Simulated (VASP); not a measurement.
Wanted: the native input for a VASP 6.6.1 run.

| Quantity | Value |
| --- | --- |
| Task | md scan |
| Functional | PBE |
| Potentials or basis | VASP PAW PBE potentials, release 64 (Ti) |
| Cutoff | 200 eV |
| k mesh | 13 × 13 × 10 |
| Occupations | methfessel-paxton, width 0.15 eV |
| Spin | no spin polarisation |
| Mode name | transverse mode at X |
| Step ang | 0.02 |
| Start ang | -0.08 |
| Mode mass amu | 23.9335 |
| Ladder | scan |
| Ladder role | point |
| Ladder axis | ENCUT |
| Ladder value | 200 |
| Further INCAR settings | ALGO = Normal; EDIFF = 1e-07; ISYM = 0; IBRION = 0; POTIM = 1; NSW = 9 |

The structure of Ti lies in POSCAR:

```
Ti
1.0
    2.0300000000      2.0300000000      0.0000000000
   -2.0300000000      2.0300000000      0.0000000000
    0.0000000000      0.0000000000      4.0600000000
Ti
2
Direct
   -0.0098522167      0.0098522167      0.0000000000
    0.5098522167      0.4901477833      0.5000000000

    0.0100000000   0.0000000000   0.0000000000
   -0.0100000000   0.0000000000   0.0000000000
```

This isn't the form of Ti at room conditions, which is hcp.

These files were run (other wordings do the same):

INCAR

```
ALGO = Normal
EDIFF = 1E-7
ENCUT = 200
GGA = PE
IBRION = 0
ISMEAR = 1
ISYM = 0
KPAR = 2
LASPH = T
LCHARG = F
LREAL = F
LWAVE = F
NELMIN = 4
NSW = 9
POTIM = 1
PREC = Accurate
SIGMA = 0.15
SMASS = -2
```

KPOINTS

```
Automatic mesh
0
Gamma
  13 13 10
  0 0 0
```

Potentials or basis: VASP PAW PBE potentials, release 64 (Ti).

The run is started by

```console
$ cat potpaw_PBE.64/Ti/POTCAR > POTCAR
$ mpirun -np 2 vasp_std > vasp.out
```

Wall time 81 s on 2 MPI ranks on Intel(R) Xeon(R) Platinum 8259CL CPU @ 2.50GHz (Skylake/Cascade Lake) (shared host), peak memory 0.21 GiB a rank.
